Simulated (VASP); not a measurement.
# ScBe5 (P6/mmm) in VASP: notebook

ScBe5 is run at these levels: r2SCAN; tasks: single point, relaxation of cell and atoms.

Program: VASP 6.6.1. These are calculated values, not measurements. Logs are shortened: lines on timing, memory, paths and dates and some standing lists are left out, and cuts for length are marked.

### 1 The cell of the first run

The structure is hexagonal, space group P6/mmm (No. 191). The conventional cell has a = 4.522 Å, b = 4.522 Å, c = 3.525 Å, α = 90.00°, β = 90.00°, γ = 120.00°. Within 3.4 Å of Sc (site symmetry 6/mmm) lie 18 Be at 2.61 to 2.87 Å. Within 2.9 Å of Be (site symmetry -6m2) lie 9 Be at 2.19 to 2.61 Å and 3 Sc at 2.61 Å. Within 2.9 Å of Be (site symmetry mmm) lie 8 Be at 2.19 to 2.26 Å and 4 Sc at 2.87 Å.

### 2 Single point, r2SCAN

The input, POSCAR:

```
ScBe5
1.0
    4.5222916804      0.0000000000      0.0000000000
   -2.2611458402      3.9164194785      0.0000000000
    0.0000000000      0.0000000000      3.5247878051
Sc Be
1 5
Direct
    0.0000000000      0.0000000000      0.0000000000
    0.3333333333      0.6666666667      0.0000000000
    0.6666666667      0.3333333333      0.0000000000
    0.5000000000      0.0000000000      0.5000000000
    0.5000000000      0.5000000000      0.5000000000
    0.0000000000      0.5000000000      0.5000000000
```

The input, INCAR.step1:

```
SYSTEM = ScBe5
  ALGO = Normal
  EDIFF = 1E-4
  ENCUT = 520
  GGA = PE
  ISMEAR = -1
  LASPH = .TRUE.
  LCHARG = .FALSE.
  LREAL = .FALSE.
  LWAVE = .TRUE.
  NBANDS = 20
  NELM = 80
  PREC = Accurate
  SIGMA = 0.05
```

The input, INCAR.step2:

```
SYSTEM = ScBe5
  ALGO = Normal
  EDIFF = 1E-7
  ENCUT = 520
  ISIF = 2
  ISMEAR = -1
  ISTART = 1
  LASPH = .TRUE.
  LCHARG = .FALSE.
  LMIXTAU = .TRUE.
  LREAL = .FALSE.
  LWAVE = .FALSE.
  METAGGA = R2SCAN
  NBANDS = 20
  NELM = 80
  PREC = Accurate
  SIGMA = 0.05
```

The input, KPOINTS:

```
k-points
0
G
  7 7 7
  0 0 0
```

Potentials or basis: VASP PAW PBE potentials, release 64 (Sc_sv, Be).

Run with:

```console
cat potpaw_PBE.64/Sc_sv/POTCAR potpaw_PBE.64/Be/POTCAR > POTCAR
cp INCAR.step1 INCAR
mpirun -np 1 vasp_std > vasp.out
cp INCAR.step2 INCAR
mpirun -np 1 vasp_std > vasp.out
```

OUTCAR:

```text
SYSTEM = ScBe5
   EDIFF = 1E-7
   ENCUT = 520
   ISIF = 2
   ISMEAR = -1
   ISTART = 1
   LASPH = .TRUE.
   LREAL = .FALSE.
   METAGGA = R2SCAN
   NELM = 80
   PREC = Accurate

 ion  position               nearest neighbor table
   1  0.000  0.000  0.000-   2 2.61   3 2.61   2 2.61   3 2.61   3 2.61   2 2.61   5 2.87   6 2.87
                             5 2.87   6 2.87   6 2.87   6 2.87   5 2.87   5 2.87   4 2.87   4 2.87
   2  0.333  0.667  0.000-   4 2.19   4 2.19   6 2.19   6 2.19   5 2.19   5 2.19   1 2.61   1 2.61
                             1 2.61
   3  0.667  0.333  0.000-   4 2.19   4 2.19   6 2.19   6 2.19   5 2.19   5 2.19   1 2.61   1 2.61
                             1 2.61
   4  0.500  0.000  0.500-   2 2.19   3 2.19   2 2.19   3 2.19   5 2.26   6 2.26   5 2.26   6 2.26
                             1 2.87   1 2.87   1 2.87   1 2.87
   5  0.500  0.500  0.500-   2 2.19   3 2.19   2 2.19   3 2.19   4 2.26   4 2.26   6 2.26   6 2.26
                             1 2.87   1 2.87   1 2.87   1 2.87
   6  0.000  0.500  0.500-   2 2.19   3 2.19   2 2.19   3 2.19   4 2.26   4 2.26   5 2.26   5 2.26
                             1 2.87   1 2.87   1 2.87   1 2.87

  LATTYP: Found a hexagonal cell.
 ALAT       =     4.5222916804
 C/A-ratio  =     0.7794251354

  Lattice vectors:

 A1 = (   4.5222916804,   0.0000000000,   0.0000000000)
 A2 = (  -2.2611458402,   3.9164194785,   0.0000000000)
 A3 = (   0.0000000000,   0.0000000000,   3.5247878051)

Analysis of symmetry for initial positions (statically):
=====================================================================
 Subroutine PRICEL returns:
 Original cell was already a primitive cell.

 Routine SETGRP: Setting up the symmetry group for a
 hexagonal supercell.

 Subroutine GETGRP returns: Found 24 space group operations
 (whereof 24 operations were pure point group operations)
 out of a pool of 24 trial point group operations.

The static configuration has the point symmetry D_6h.

Analysis of symmetry for dynamics (positions and initial velocities):
=====================================================================
 Subroutine PRICEL returns:
 Original cell was already a primitive cell.

 Routine SETGRP: Setting up the symmetry group for a
 hexagonal supercell.

 Subroutine GETGRP returns: Found 24 space group operations
 (whereof 24 operations were pure point group operations)
[... 105 lines left out ...]
   LNONCOLLINEAR =      F non collinear calculations
   LSORBIT =      F    spin-orbit coupling
   LASPH  =      T    aspherical Exc in radial PAW
   ENCUT  =  520.0 eV  38.22 Ry    6.18 a.u.   8.41  8.41  6.55*2*pi/ulx,y,z
   NELM   =     80;   NELMIN=  2; NELMDL=  0     # of ELM steps
   EDIFF  = 0.1E-06   stopping-criterion for ELM
   LREAL  =      F    real-space projection
   EDIFFG = 0.1E-05   stopping-criterion for IOM
   NSW    =      0    number of steps for IOM
   IBRION =     -1    ionic relax: 0-MD 1-quasi-New 2-CG
   NFREE  =      0    steps in history (QN), initial steepest desc. (CG)
   ISIF   =      2    stress and relaxation
   ISYM   =      2    0-nonsym 1-usesym 2-fastsym
   POTIM  = 0.5000    time-step for ionic-motion
   TEBEG  =    0.0;   TEEND  =   0.0 temperature during run
   PSTRESS=    0.0 pullay stress
   NELECT =      21.0000    total number of electrons
   NUPDOWN=      -1.0000    fix difference up-down
   EMIN   =  10.00;   EMAX   =-10.00  energy-range for DOS
   EFERMI =   0.00;   METHOD = LEGACY
   ISMEAR =    -1;   SIGMA  =   0.05  broadening in eV -4-tet -1-fermi 0-gaus
   EFERMI_NEDOS =   21; number of points for ismear=-14 and -15
   IALGO  =     38    algorithm
   IMIX   =      4    mixing-type and parameters
     AMIX     =   0.40;   BMIX     =  1.00
     AMIX_MAG =   1.60;   BMIX_MAG =  1.00
  volume/ion in A,a.u.               =      10.40        70.21
  Fermi-wavevector in a.u.,A,eV,Ry     =   1.138556  2.151559 17.637361  1.296309
  Thomas-Fermi vector in A             =   2.275260
   LORBIT       =      0    0 simple, 1 ext, 2 COOP (PROOUT), +10 PAW based schemes
   METAGGA = R2SCAN    functional components
   LHFCALC =     F    Hartree Fock is set to
   AEXX    =    0.0000 exact exchange contribution
   IVDW    =     0    specifies the selected vdW correction
   LEPSILON=     F    determine dielectric tensor
   LRPA    =     F    only Hartree local field effects (RPA)
 non-spin polarized calculation
  energy-cutoff  :      520.00
  volume of cell :       62.43
 maximum number of plane-waves:      1711
 NGX is ok and might be reduce to    36
   NGX = 17   NGY = 17   NGZ = 13

 number of electron      21.0000001 magnetization

 Free energy of the ion-electron system (eV)
  ---------------------------------------------------
  ext. energy  EPLUGINS =         0.00000000
  ---------------------------------------------------
  free energy    TOTEN  =       -34.32089763 eV

  energy without entropy =      -34.30716251  energy(sigma->0) =      -34.31403007

 E-fermi :   5.1671     XC(G=0): -11.1750

 val. band max:        5.1356098981   @ k =   0.2857   0.1429   0.0000
 cond. band min:       5.1703565460   @ k =   0.4286   0.1429   0.2857
 fundamental gap:      0.0347466479
 Fermi energy:         5.1670754406

 k-point     1 :       0.0000    0.0000    0.0000
  band No.  band energies     occupation
      1     -45.6877      2.00000
      2     -23.4188      2.00000
      3     -23.4188      2.00000
      4     -23.2783      2.00000
      5      -4.3449      2.00000
      6       1.8344      2.00000
[... 541 lines left out ...]
     19      12.6892      0.00000
     20      13.7378      0.00000

 [... further k-points ...]
[... 5 lines left out ...]
  --------------------------------------------------------------------------------------
  -------------------------------------------------------------------------------------
  Total        0.1396623      0.1396623      0.1058246      0.0000000      0.0000000      0.0000000
  in kB        3.5843394      3.5843394      2.7159181      0.0000000      0.0000000      0.0000000
  external PRESSURE =       3.2948656 kB  Pullay stress =       0.0000000 kB

 VOLUME and BASIS-vectors are now :
 -----------------------------------------------------------------------------
  energy-cutoff  :      520.00
  volume of cell :       62.43
      direct lattice vectors                 reciprocal lattice vectors
     4.522291680  0.000000000  0.000000000     0.221126825  0.127667632  0.000000000
    -2.261145840  3.916419478  0.000000000     0.000000000  0.255335264  0.000000000
     0.000000000  0.000000000  3.524787805     0.000000000  0.000000000  0.283705021

 POSITION                                       TOTAL-FORCE (eV/Angst)
 -----------------------------------------------------------------------------------
      0.00000      0.00000      0.00000        -0.000000      0.000000      0.000000
     -0.00000      2.61095      0.00000        -0.000000      0.000000      0.000000
      2.26115      1.30547      0.00000         0.000000     -0.000000     -0.000000
      2.26115      0.00000      1.76239        -0.000000      0.000000      0.000000
      1.13057      1.95821      1.76239        -0.000000      0.000000      0.000000
     -1.13057      1.95821      1.76239        -0.000000      0.000000      0.000000
 -----------------------------------------------------------------------------------
    total drift:                               -0.000000     -0.000000     -0.000000

  FREE ENERGIE OF THE ION-ELECTRON SYSTEM (eV)
  ---------------------------------------------------
  free  energy   TOTEN  =       -34.3208976283 eV

  energy  without entropy=      -34.3071625062  energy(sigma->0) =      -34.31403007
```

OSZICAR.step1:

```text
N       E                     dE             d eps       ncg     rms          rms(c)
DAV:   1     0.118570447949E+03    0.11857E+03   -0.86781E+03  1280   0.961E+02
DAV:   2    -0.234371160711E+02   -0.14201E+03   -0.13818E+03  1280   0.296E+02
DAV:   3    -0.296447715565E+02   -0.62077E+01   -0.60340E+01  1948   0.607E+01
DAV:   4    -0.297739749130E+02   -0.12920E+00   -0.12857E+00  1948   0.901E+00
DAV:   5    -0.297756218440E+02   -0.16469E-02   -0.16466E-02  1836   0.965E-01    0.868E+00
DAV:   6    -0.263531621846E+02    0.34225E+01   -0.59831E+00  1980   0.243E+01    0.250E+00
DAV:   7    -0.262440127741E+02    0.10915E+00   -0.90074E-01  2080   0.547E+00    0.135E+00
DAV:   8    -0.262419541565E+02    0.20586E-02   -0.25040E-01  1844   0.555E+00    0.108E+00
DAV:   9    -0.262405169213E+02    0.14372E-02   -0.24966E-01  1840   0.477E+00    0.663E-01
DAV:  10    -0.262234215440E+02    0.17095E-01   -0.63308E-02  1852   0.248E+00    0.618E-02
DAV:  11    -0.262234851842E+02   -0.63640E-04   -0.21424E-03  2060   0.301E-01    0.390E-02
DAV:  12    -0.262234285122E+02    0.56672E-04   -0.20134E-04  1440   0.142E-01
   1 F= -.26223429E+02 E0= -.26216071E+02  d E =-.147152E-01
```

Wall time 4.4 min (1 thread of Oxide Virtual Turin-like, shared host); peak memory 0.17 GiB.

What came out:

```yaml
Free_energy: -34.3209 eV
Pressure: 0.3 GPa
```

Stress tensor (GPa, compression positive):
```
0.36 0.00 0.00
0.00 0.36 0.00
0.00 0.00 0.27
```

Caveat: the PAW data sets were made with another functional, which shifts forces and pressure a little.

### 3 Relaxation of cell and atoms, r2SCAN

This run uses another cell than the first one, of 10.49 Å³/atom, 1.008 times its volume.

POSCAR, as its differences from that of step 2:

```diff
@@ -2,5 +2,5 @@
 1.0
-    4.5222916804      0.0000000000      0.0000000000
-   -2.2611458402      3.9164194785      0.0000000000
-    0.0000000000      0.0000000000      3.5247878051
+    4.5365600000      0.0000000000      0.0000000000
+   -2.2682800000      3.9287762058      0.0000000000
+    0.0000000000      0.0000000000      3.5303110000
 Sc Be
```

The input, INCAR.step1:

```
SYSTEM = ScBe5
PREC = Accurate
ENCUT = 600
ISMEAR = -1
SIGMA = 0.05
LREAL = .FALSE.
LASPH = .TRUE.
NELM = 100
GGA = PE
ALGO = Normal
EDIFF = 1E-4
LWAVE = .TRUE.
LCHARG = .FALSE.
```

The input, INCAR.step2:

```
SYSTEM = ScBe5
PREC = Accurate
ENCUT = 600
EDIFF = 1E-6
ISMEAR = -1
SIGMA = 0.05
LREAL = .FALSE.
LASPH = .TRUE.
NELM = 100
ALGO = Normal
ISIF = 3
LWAVE = .FALSE.
LCHARG = .FALSE.
METAGGA = R2SCAN
LMIXTAU = .TRUE.
IBRION = 2
NSW = 80
EDIFFG = -0.02
ISTART = 1
```

The input, KPOINTS:

```
Automatic mesh
0
G
  7 7 7
  0 0 0
```

Potentials or basis: VASP PAW PBE potentials, release 64 (Sc_sv, Be).

Run with:

```console
cat potpaw_PBE.64/Sc_sv/POTCAR potpaw_PBE.64/Be/POTCAR > POTCAR
cp INCAR.step1 INCAR
mpirun -np 1 vasp_std > vasp.out
cp INCAR.step2 INCAR
mpirun -np 1 vasp_std > vasp.out
```

Wall time 5.9 min (1 thread of Oxide Virtual Turin-like, shared host); peak memory 0.19 GiB.

Results (log left out):

| Quantity | Value |
| --- | --- |
| Free energy | -34.3217 eV |
| Relaxed volume | 10.44 Å³/atom |
| Relaxed cell | a = 4.528 Å, b = 4.528 Å, c = 3.527 Å, α = 90.00°, β = 90.00°, γ = 120.00° |
| Space group after relaxing (to 0.05 Å) | P6/mmm (No. 191) |
| Energy gained by relaxing | 0.1 meV/atom |
| Ionic steps | 2 |
| Pressure after relaxing | 0.0 GPa |

Stress tensor (GPa, compression positive):
```
0.00 0.00 0.00
0.00 0.00 0.00
0.00 0.00 0.08
```

Step by step:
| step | energy change (eV) | largest force (eV/Å) | pressure (GPa) | volume (Å³) |
| --- | --- | --- | --- | --- |
| 1 | 0.0000 | 0.0000 | -0.52 | 62.92 |
| 2 | -0.0006 | 0.0000 | 0.02 | 62.61 |

Final structure:
```cif
data_structure
_symmetry_space_group_name_H-M 'P 1'
_symmetry_Int_Tables_number 1
_cell_length_a 4.5277
_cell_length_b 4.5277
_cell_length_c 3.5266
_cell_angle_alpha 90.000
_cell_angle_beta 90.000
_cell_angle_gamma 120.000
_cell_volume 62.61
loop_
_atom_site_label
_atom_site_type_symbol
_atom_site_fract_x
_atom_site_fract_y
_atom_site_fract_z
_atom_site_occupancy
Sc1 Sc 0.00000 0.00000 0.00000 1
Be1 Be 0.33333 0.66667 0.00000 1
Be2 Be 0.66667 0.33333 0.00000 1
Be3 Be 0.50000 0.00000 0.50000 1
Be4 Be 0.50000 0.50000 0.50000 1
Be5 Be 0.00000 0.50000 0.50000 1
```

Levels at points of the mesh, in eV from the Fermi level:
| k point | band 8 | band 9 | band 10 | band 11 | band 12 | band 13 | band 14 |
| --- | --- | --- | --- | --- | --- | --- | --- |
| (0.00, 0.00, 0.00) | -2.70 | -1.50 | -0.71 | -0.71 | 0.07 | 2.98 | 2.98 |

Caveat: the PAW data sets were made with another functional, which shifts forces and pressure a little.
